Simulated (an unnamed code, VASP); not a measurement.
## Al2O3 (glassy Al2O3): VASP beside the unnamed code

Aim: how closely do two programs agree when they are given the same cell, functional and k mesh? Of the first pair: The structure shown is the start of the unnamed-code relaxation below; VASP solves that cell, so the two are compared at the walk's first step.

Main program and level: unnamed code; plane waves, with VASP 6.6.1 beside it; PBE.

**1. The starting structure**

The cell holds 200 atoms: 80 Al and 120 O. Its edges and angles: a = 13.046 Å, b = 13.046 Å, c = 13.046 Å, α = 90.0°, β = 90.0°, γ = 90.0°. As first built, before any earlier steps moved the atoms or strained the cell (in the runner's words): 200 atoms (80 Al, 120 O) placed at random at 3.05 g/cm^3, melted at 4500 K for 20 ps at fixed volume with the Morse and Coulomb pair potential with partial charges (Pedone, Malavasi, Menziani, Cormack and Segre, J. Phys. Chem. B 110, 11780 (2006)). Quenched from 4500 K to 300 K at 20 K/ps and fixed volume, held 5 ps. The density is a measured one. The cell carries charge −1.

**2. The unnamed code: relaxation, PBE**

The unnamed code runs on its PAW soft_1 files.

The two programs are compared at the cell with which this relaxation starts, whose forces are those of its first step.

Input file input.yaml:

```yaml
crystal:
  lattice:
    - [13.0461, 0.0, 0.0]
    - [0.0, 13.0461, 0.0]
    - [0.0, 0.0, 13.0461]
  atoms:
    - { symbol: Al, position: [0.13198, 0.64804, 0.49501] }
    - { symbol: Al, position: [0.38977, 0.05411, 0.30316] }
    - { symbol: Al, position: [0.76408, 0.15701, 0.74429] }
    - { symbol: Al, position: [0.45049, 0.57272, 0.71776] }
    - { symbol: Al, position: [0.92595, 0.59952, 0.43796] }
    - { symbol: Al, position: [0.09088, 0.23863, 0.38178] }
    - { symbol: Al, position: [0.38893, 0.89258, 0.49808] }
    - { symbol: Al, position: [0.94144, 0.85948, 0.72961] }
    - { symbol: Al, position: [0.23893, 0.1348, 0.9633] }
    - { symbol: Al, position: [0.22399, 0.44885, 0.41353] }
    - { symbol: Al, position: [0.62975, 0.78349, 0.18978] }
    - { symbol: Al, position: [0.53201, 0.75797, 0.54562] }
    - { symbol: Al, position: [0.26722, 0.43422, 0.64914] }
    - { symbol: Al, position: [0.94526, 0.20144, 0.98795] }
    - { symbol: Al, position: [0.45735, 0.89335, 0.12832] }
    - { symbol: Al, position: [0.87634, 0.10156, 0.17707] }
    - { symbol: Al, position: [0.67794, 0.54053, 0.77376] }
    - { symbol: Al, position: [0.50082, 0.61782, 0.1077] }
    - { symbol: Al, position: [0.80728, 0.37275, 0.87111] }
    - { symbol: Al, position: [0.34487, 0.29649, 0.23841] }
    - { symbol: Al, position: [0.82714, 0.49695, 0.25109] }
    - { symbol: Al, position: [0.48355, 0.69332, 0.31856] }
    - { symbol: Al, position: [0.85702, 0.71744, 0.23146] }
    - { symbol: Al, position: [0.48325, 0.18446, 0.58211] }
    - { symbol: Al, position: [0.0912, 0.62523, 0.7251] }
    - { symbol: Al, position: [0.8509, 0.57276, 0.03694] }
    - { symbol: Al, position: [0.74492, 0.75735, 0.64439] }
    - { symbol: Al, position: [0.16202, 0.87701, 0.43976] }
    - { symbol: Al, position: [0.8457, 0.53468, 0.66271] }
    - { symbol: Al, position: [0.23799, 0.66908, 0.30912] }
[... 164 atom lines left out ...]
    - { symbol: O, position: [0.44953, 0.29893, 0.13899] }
    - { symbol: O, position: [0.66112, 0.36525, 0.88588] }
    - { symbol: O, position: [0.6377, 0.5855, 0.89427] }
    - { symbol: O, position: [0.39985, 0.47989, 0.62145] }
    - { symbol: O, position: [0.844, 0.2611, 0.78623] }
    - { symbol: O, position: [0.08873, 0.05614, 0.4602] }
total_charge: -1
kpoints:
  mp_grid: { grid: [1, 1, 1] }
hamiltonian:
  xc: pbe
  pseudopotentials: { kind: paw, paw: { folder: soft_1 } }
scf:
  occupations: { method: fermi_dirac, width: 0.01 }
  lower_state_search: "off"
output:
  forces: true
magnetization:
  spin_polarized: true
  initial_magnetization: 1
relax:
  f_tol: 0.05
  max_steps: 90
```

On the command line:

```console
$ dft run input.yaml --threads 8 --pin off --max-ram 15872MiB --backend cpu --events-out ev --progress --plain --runs-dir out
```

Numbers of over 12 decimals in the logs are rounded to 6 here.

The program printed:

```text
Engine: dft, x86_64-unknown-linux-gnu
Pseudopotentials: kind: paw
Pseudopotential: Al, paw, valence charge 3, recommended cutoff 420 eV (normal), soft_1/Al.paw
Pseudopotential: O, paw, valence charge 6, recommended cutoff 420 eV (normal), soft_1/O.paw
Functional definition: PBE
  parameter kappa = 0.804
  parameter beta = 0.066725
  exchange = pbe_x(kappa = kappa, mu = beta*pi^2/3)
  correlation = pbe_c(beta = beta)
Crystal: 200 atoms, lattice volume = 2220.456 Å³
Basis set: ecut = 420 eV, 43507 PW (Γ), exchange–correlation on 180×180×180 points (8 copies of the dense FFT grid, shifted against one another)
Bands: 681, of which v1, the nominal top of the filled ones, is band 481 counted from 1 (480 counted from 0)
Symmetry: 1 space group operations
Space group: P1 (ITA 1), of the structure as read, at distance tolerance 1.3e-4 Å
Magnetic group: BNS 1.1 (UNI 1), of the structure as read, at distance tolerance 1.3e-4 Å
k-points: 1
Non-local potential: Al, projectors of the file, l = 0: 2, l = 1: 2, l = 2: 1
Non-local potential: O, projectors of the file, l = 0: 2, l = 1: 2, l = 2: 1
PAW form: soft (Blöchl's): semilocal exchange-correlation on the pseudo side does not see the compensation charge
PAW one-centre angular grid: Al, 110 points (default); XC on 64 Gauss nodes
PAW one-centre angular grid: O, 110 points (default); XC on 64 Gauss nodes
Initial density: superposition of atomic densities (chi_scale 0.1, normalization cell, long waves kept (reshape's long-wave potential 0.08 eV rms))
Starting moments: Σ|m| = 1 μB on 200 of 200 sites
Initial wavefunctions: pseudopotential atomic-orbital guess
Functional: x = pbe(κ = 0.804, μ = 0.219515), c = pbe(β = 0.066725)
SCF iter   1: F=—  HF=-111454.237000 eV  |F-HF|=—  |Δ(HF+E_count)|=         —  Δρ=6.31e-2 (↑6.27e-2 ↓6.31e-2)  dr2=3.61e2  dr2_m=1.42e-3  M=1.000 μB ∫|m|=1.002 μB  β_m=1.00  ethr=3.10e-3  ⟨swp⟩=6.0  Hψ=5856  notcnv=0  defer=92
preconditioner: auto → Resta (q_TF=auto, 2.373 Å⁻¹)  ε∞=3.1  [insulator: Δε(μ)=1.252 eV  Ē_g=16.753 eV  σ=0.010 eV  W_gap=1.00  n_scr=484 (ndim 8)  ℏωp=24.4 eV  f_vac=0.002  D(μ)=0.00/eV (n_scr^D=0)  ε∞_Penn≈3.1]
spin=Collinear: Resta preconditioning applied to the charge; magnetization (m = ρ↑ − ρ↓) channel mixes plain (no charge-response kernel on spin).
SCF iter   2: F=—  HF=-111375.719956 eV  |F-HF|=—  |Δ(HF+E_count)|=         —  Δρ=2.76e-2 (↑2.76e-2 ↓2.76e-2)  dr2=7.99e1  dr2_m=5.30e-4  M=0.506 μB ∫|m|=0.545 μB  β_m=0.30  ethr=3.10e-3  ⟨swp⟩=2.0  Hψ=2542  notcnv=0  defer=388
Mixer restart at iter 2: flushing history
SCF iter   3: F=—  HF=-111361.400671 eV  |F-HF|=—  |Δ(HF+E_count)|=    1.43e1  Δρ=1.78e-2 (↑1.78e-2 ↓1.78e-2)  dr2=2.76e1  dr2_m=4.10e-4  M=0.481 μB ∫|m|=0.515 μB  β_m=0.30  ethr=3.10e-3  ⟨swp⟩=2.5  Hψ=2073  notcnv=0  defer=388
SCF iter   4: F=—  HF=-111356.593919 eV  |F-HF|=—  |Δ(HF+E_count)|=    4.81e0  Δρ=1.07e-2 (↑1.07e-2 ↓1.06e-2)  dr2=4.97e0  dr2_m=1.81e-4  M=0.466 μB ∫|m|=0.510 μB  β_m=0.30  ethr=2.88e-3  ⟨swp⟩=2.5  Hψ=2039  notcnv=0  defer=388
SCF iter   5: F=—  HF=-111356.541438 eV  |F-HF|=—  |Δ(HF+E_count)|=   5.25e-2  Δρ=1.40e-3 (↑1.37e-3 ↓1.40e-3)  dr2=1.21e-1  dr2_m=9.70e-5  M=0.420 μB ∫|m|=0.450 μB  β_m=0.30  ethr=5.18e-4  ⟨swp⟩=3.0  Hψ=2153  notcnv=0  defer=388
SCF iter   6: F=—  HF=-111356.603358 eV  |F-HF|=—  |Δ(HF+E_count)|=   6.19e-2  Δρ=1.06e-3 (↑1.05e-3 ↓1.06e-3)  dr2=6.14e-2  dr2_m=6.59e-5  M=0.403 μB ∫|m|=0.433 μB  β_m=0.30  ethr=1.26e-5  ⟨swp⟩=2.5  Hψ=1365  notcnv=0  defer=388
Mixer restart at iter 6: flushing history
spin-set hold released at iteration 6 (site moments contracting): the magnetisation degrees of freedom join the quasi-Newton model from the next iteration; the mixer history was flushed
SCF iter   7: F=—  HF=-111356.632409 eV  |F-HF|=—  |Δ(HF+E_count)|=   2.91e-2  Δρ=7.91e-4 (↑7.84e-4 ↓7.91e-4)  dr2=3.80e-2  dr2_m=3.76e-5  M=0.388 μB ∫|m|=0.416 μB  β_m=0.65  ethr=6.38e-6  ⟨swp⟩=2.0  Hψ=1182  notcnv=0  defer=388
SCF iter   8: F=—  HF=-111356.690475 eV  |F-HF|=—  |Δ(HF+E_count)|=   5.81e-2  Δρ=1.37e-4 (↑1.37e-4 ↓1.33e-4)  dr2=2.52e-3  dr2_m=8.04e-6  M=0.309 μB ∫|m|=0.330 μB  β_m=0.72  ethr=3.96e-6  ⟨swp⟩=3.0  Hψ=1722  notcnv=0  defer=388
SCF iter   9: F=—  HF=-111356.692767 eV  |F-HF|=—  |Δ(HF+E_count)|=   2.29e-3  Δρ=9.75e-5 (↑9.75e-5 ↓9.30e-5)  dr2=6.58e-4  dr2_m=5.28e-6  M=0.271 μB ∫|m|=0.290 μB  β_m=0.73  ethr=2.62e-7  ⟨swp⟩=2.5  Hψ=1769  notcnv=0  defer=388
SCF iter  10: F=—  HF=-111356.693195 eV  |F-HF|=—  |Δ(HF+E_count)|=   4.28e-4  Δρ=2.73e-5 (↑2.73e-5 ↓2.28e-5)  dr2=3.15e-5  dr2_m=3.51e-6  M=0.230 μB ∫|m|=0.246 μB  β_m=0.76  ethr=6.85e-8  ⟨swp⟩=3.0  Hψ=1746  notcnv=0  defer=388
iter 11 did not close the SCF: its close was put off for a magnetic moment that had not settled (scf_convergence_deferred on its scf_iter line)
[...]
- { symbol: O, position: [0.404294, 0.195930, 0.328328] }
    - { symbol: O, position: [0.570660, 0.153884, 0.472499] }
    - { symbol: O, position: [0.484960, 0.149395, 0.890041] }
    - { symbol: O, position: [0.196968, 0.747401, 0.206803] }
    - { symbol: O, position: [0.940408, 0.514435, 0.325598] }
    - { symbol: O, position: [0.463292, 0.307978, 0.510390] }
    - { symbol: O, position: [0.027504, 0.739615, 0.963044] }
    - { symbol: O, position: [0.749748, 0.633363, 0.697967] }
    - { symbol: O, position: [0.268906, 0.565359, 0.485370] }
    - { symbol: O, position: [0.539444, 0.579220, 0.232366] }
    - { symbol: O, position: [0.233562, 0.267243, 0.177513] }
    - { symbol: O, position: [0.165749, 0.552889, 0.324014] }
    - { symbol: O, position: [0.814405, 0.690617, 0.974143] }
    - { symbol: O, position: [0.193530, 0.745316, 0.416467] }
    - { symbol: O, position: [0.360871, 0.992661, 0.752763] }
    - { symbol: O, position: [0.255522, 0.262561, 0.923395] }
    - { symbol: O, position: [0.824249, 0.670510, 0.359746] }
    - { symbol: O, position: [0.972299, 0.565880, 0.690667] }
    - { symbol: O, position: [0.917833, 0.338812, 0.950781] }
    - { symbol: O, position: [0.499701, 0.882032, 0.597063] }
    - { symbol: O, position: [0.532017, 0.287724, 0.704550] }
    - { symbol: O, position: [0.892552, 0.887113, 0.047663] }
    - { symbol: O, position: [0.955395, 0.080778, 0.069835] }
    - { symbol: O, position: [0.805189, 0.196911, 0.034826] }
[...]
- { symbol: O, position: [0.964937, 0.222300, 0.435297] }
    - { symbol: O, position: [0.187173, 0.612899, 0.062504] }
    - { symbol: O, position: [0.449661, 0.299115, 0.139241] }
    - { symbol: O, position: [0.661244, 0.365154, 0.885920] }
    - { symbol: O, position: [0.637904, 0.585213, 0.894504] }
    - { symbol: O, position: [0.399666, 0.480089, 0.621321] }
    - { symbol: O, position: [0.843917, 0.261314, 0.786047] }
    - { symbol: O, position: [0.088778, 0.056268, 0.460170] }
```

The job ended after 1.8 min (8 threads of Intel Xeon at 2.60GHz (Ice Lake), shared host; peak memory 6.7 GiB).

The column dr2 measures how far the density is from self-consistency, as an energy; F and HF (Harris–Foulkes) agree once it is small.

**3. VASP: single point, PBE, start cell, pair 1**

The same cell, functional, mesh and smearing now go to VASP, with its own data sets.

Lines of VASP's logs that name or quote its potential files are left out.

Input file INCAR:

```
SYSTEM = Al2O3
PREC = Accurate
ENCUT = 520
EDIFF = 1E-06
NELM = 200
ISMEAR = -1
SIGMA = 0.01
LREAL = Auto
ALGO = Normal
GGA = PE
NELECT = 961
NBANDS = 620
ISPIN = 2
MAGMOM = 0 0 0 0 0 0 0 0 0 0 0 0 0 0 0 0 0 0 0 0 0 0 0 0 0 0 0 0 0 0 0 0 0 0 0 0 0 0 0 0 0 0 0 0 0 0 0 0 0 0 0 0 0 0 0 0 0 0 0 0 0 0 0 0 0 0 0 0 0 0 0 0 0 0 0 0 0 0 0 0 0 0 0 0 0 0 0 0 0 0 0 0 0 0 0 0 0 0 0 0 0 0 0 0 0 0 0 0 0 0 0 0 0 0 0 0 0 0 0 0 0 0 0 0 0 0 0 0 0 0 0 0 0 0 0 0 0 0 0 0 0 0 0 0 0 0 0 0 0 0 0 0 0 0 0 0 0 0 0 0 0 0 0 0 0 0 0 0 0 0 0 0 0 0 0 0 0 0 0 0 0 0 0 0 0 0 0 0 0 0 0 0 0 0 0 0 0 0 0 0
LORBIT = 11
LWAVE = .FALSE.
LCHARG = .FALSE.
ISIF = 2
LASPH = .TRUE.
GGA_COMPAT = .FALSE.
```

Input file POSCAR:

```
Al2O3
1.0
   13.0461000000      0.0000000000      0.0000000000
    0.0000000000     13.0461000000      0.0000000000
    0.0000000000      0.0000000000     13.0461000000
Al O
80 120
Direct
    0.1319781391      0.6480404105      0.4950138356
    0.3897716559      0.0541081243      0.3031633975
    0.7640827527      0.1570124405      0.7442913974
    0.4504871188      0.5727228827      0.7177623964
    0.9259472179      0.5995201631      0.4379623029
    0.0908777336      0.2386307019      0.3817769295
    0.3889284920      0.8925809246      0.4980798859
    0.9414384375      0.8594829106      0.7296126812
    0.2389296418      0.1347989054      0.9632993768
    0.2239903113      0.4488467818      0.4135335464
    0.6297514200      0.7834908517      0.1897808540
    0.5320133986      0.7579736473      0.5456189972
    0.2672216218      0.4342217214      0.6491365236
    0.9452633354      0.2014395107      0.9879504220
    0.4573474065      0.8933474372      0.1283218740
    0.8763385226      0.1015629192      0.1770720752
    0.6779420670      0.5405293536      0.7737638068
    0.5008163359      0.6178168188      0.1077026851
    0.8072834027      0.3727474111      0.8711109067
    0.3448693479      0.2964870728      0.2384084132
    0.8271437441      0.4969531124      0.2510865316
    0.4835468071      0.6933183097      0.3185626356
    0.8570224052      0.7174404611      0.2314561440
    0.4832478672      0.1844612566      0.5821126620
    0.0911996689      0.6252289956      0.7250979220
    0.8508979695      0.5727612083      0.0369382421
    0.7449199378      0.7573527721      0.6443918106
    0.1620177678      0.8770130537      0.4397636075
    0.8457010141      0.5346808625      0.6627114617
    0.2379868313      0.6690811813      0.3091192004
[... 164 atom lines left out ...]
    0.4495289780      0.2989322480      0.1389917293
    0.6611171155      0.3652509179      0.8858816045
    0.6377001556      0.5855006477      0.8942672523
    0.3998512966      0.4798905420      0.6214500885
    0.8439993561      0.2610971861      0.7862273016
    0.0887314983      0.0561393827      0.4601988334
```

Input file KPOINTS:

```
Automatic mesh
0
Gamma
1 1 1
0 0 0
```

PAW data sets: Al and O (PBE family, release 64).

On the command line:

```console
$ export OMP_NUM_THREADS=3
$ mpirun -np 1 vasp_gam
```

The program printed:

```text
[banner, memory and clock lines left out]
running    1 mpi-ranks, on    1 nodes
[...]
Offloading initialized ...    1 GPUs detected
[...]
LDA part: xc-table for (Slater+PW92), standard interpolation
 POSCAR, INCAR and KPOINTS ok, starting setup
[...]
entering main loop
       N       E                     dE             d eps       ncg     rms          rms(c)
DAV:   1     0.820808034120E+04    0.82081E+04   -0.56146E+05  2504   0.153E+03
DAV:   2    -0.930952257411E+03   -0.91390E+04   -0.88102E+04  3048   0.363E+02
DAV:   3    -0.165977393203E+04   -0.72882E+03   -0.72350E+03  2920   0.107E+02
DAV:   4    -0.167316030455E+04   -0.13386E+02   -0.13327E+02  2904   0.160E+01
DAV:   5    -0.167340706963E+04   -0.24677E+00   -0.24641E+00  2928   0.210E+00BRMIX: very serious problems
 the old and the new charge density differ
 old charge density:   960.00000 new  961.00000
    0.865E+01
DAV:   6    -0.146178335330E+04    0.21162E+03   -0.91043E+02  2776   0.366E+01    0.307E+01
DAV:   7    -0.146129327071E+04    0.49008E+00   -0.20622E+01  2856   0.606E+00    0.168E+01
DAV:   8    -0.146067522763E+04    0.61804E+00   -0.26679E+00  2952   0.313E+00    0.572E+00
DAV:   9    -0.146078950856E+04   -0.11428E+00   -0.70100E-01  2928   0.166E+00    0.140E+00
[...]
DAV:  16    -0.146086539436E+04   -0.22734E-04   -0.87475E-05  2744   0.197E-02    0.116E-02
DAV:  17    -0.146086539503E+04   -0.66803E-06   -0.24345E-05  2944   0.976E-03    0.816E-03
DAV:  18    -0.146086539506E+04   -0.31559E-07   -0.85874E-06  2864   0.510E-03
   1 F= -.14608654E+04 E0= -.14608585E+04  d E =-.138629E-01  mag=    -0.0001
```

From OUTCAR (step 3):

```text
 magnetization (x)
# of ion       s       p       d       tot
------------------------------------------
    1       -0.000  -0.000   0.000  -0.000
    2       -0.000   0.000   0.000  -0.000
    3       -0.000  -0.000   0.000  -0.000
    4       -0.000  -0.000   0.000  -0.000
    5       -0.000   0.000   0.000  -0.000
    6       -0.000  -0.000   0.000  -0.000
[...]
198       -0.000   0.000   0.000  -0.000
  199       -0.000  -0.000   0.000  -0.000
  200       -0.000   0.000   0.000  -0.000
--------------------------------------------------
tot         -0.000   0.000   0.000  -0.000
```

This run allows spin, but its moments start at zero, where symmetry between the spins tends to hold them. Its electron count is odd, so without a moment it is a metal by construction.

[end of part 1 of 2]

[Lines on the potential files, build, host, timing and source positions are cut from VASP's logs without a mark.]

[Logs are printed without paths, hosts, clocks, repeated set-up lines and the standing remarks that a program may print on its own settings, such as how far it seeks lower states.]

[Hosts, paths, dates, database ids (printed as entryN), source tags and the programs' standing remarks are cut or masked in the printed files.]

[VASP runs that did not converge can be left out without a line of their own.]
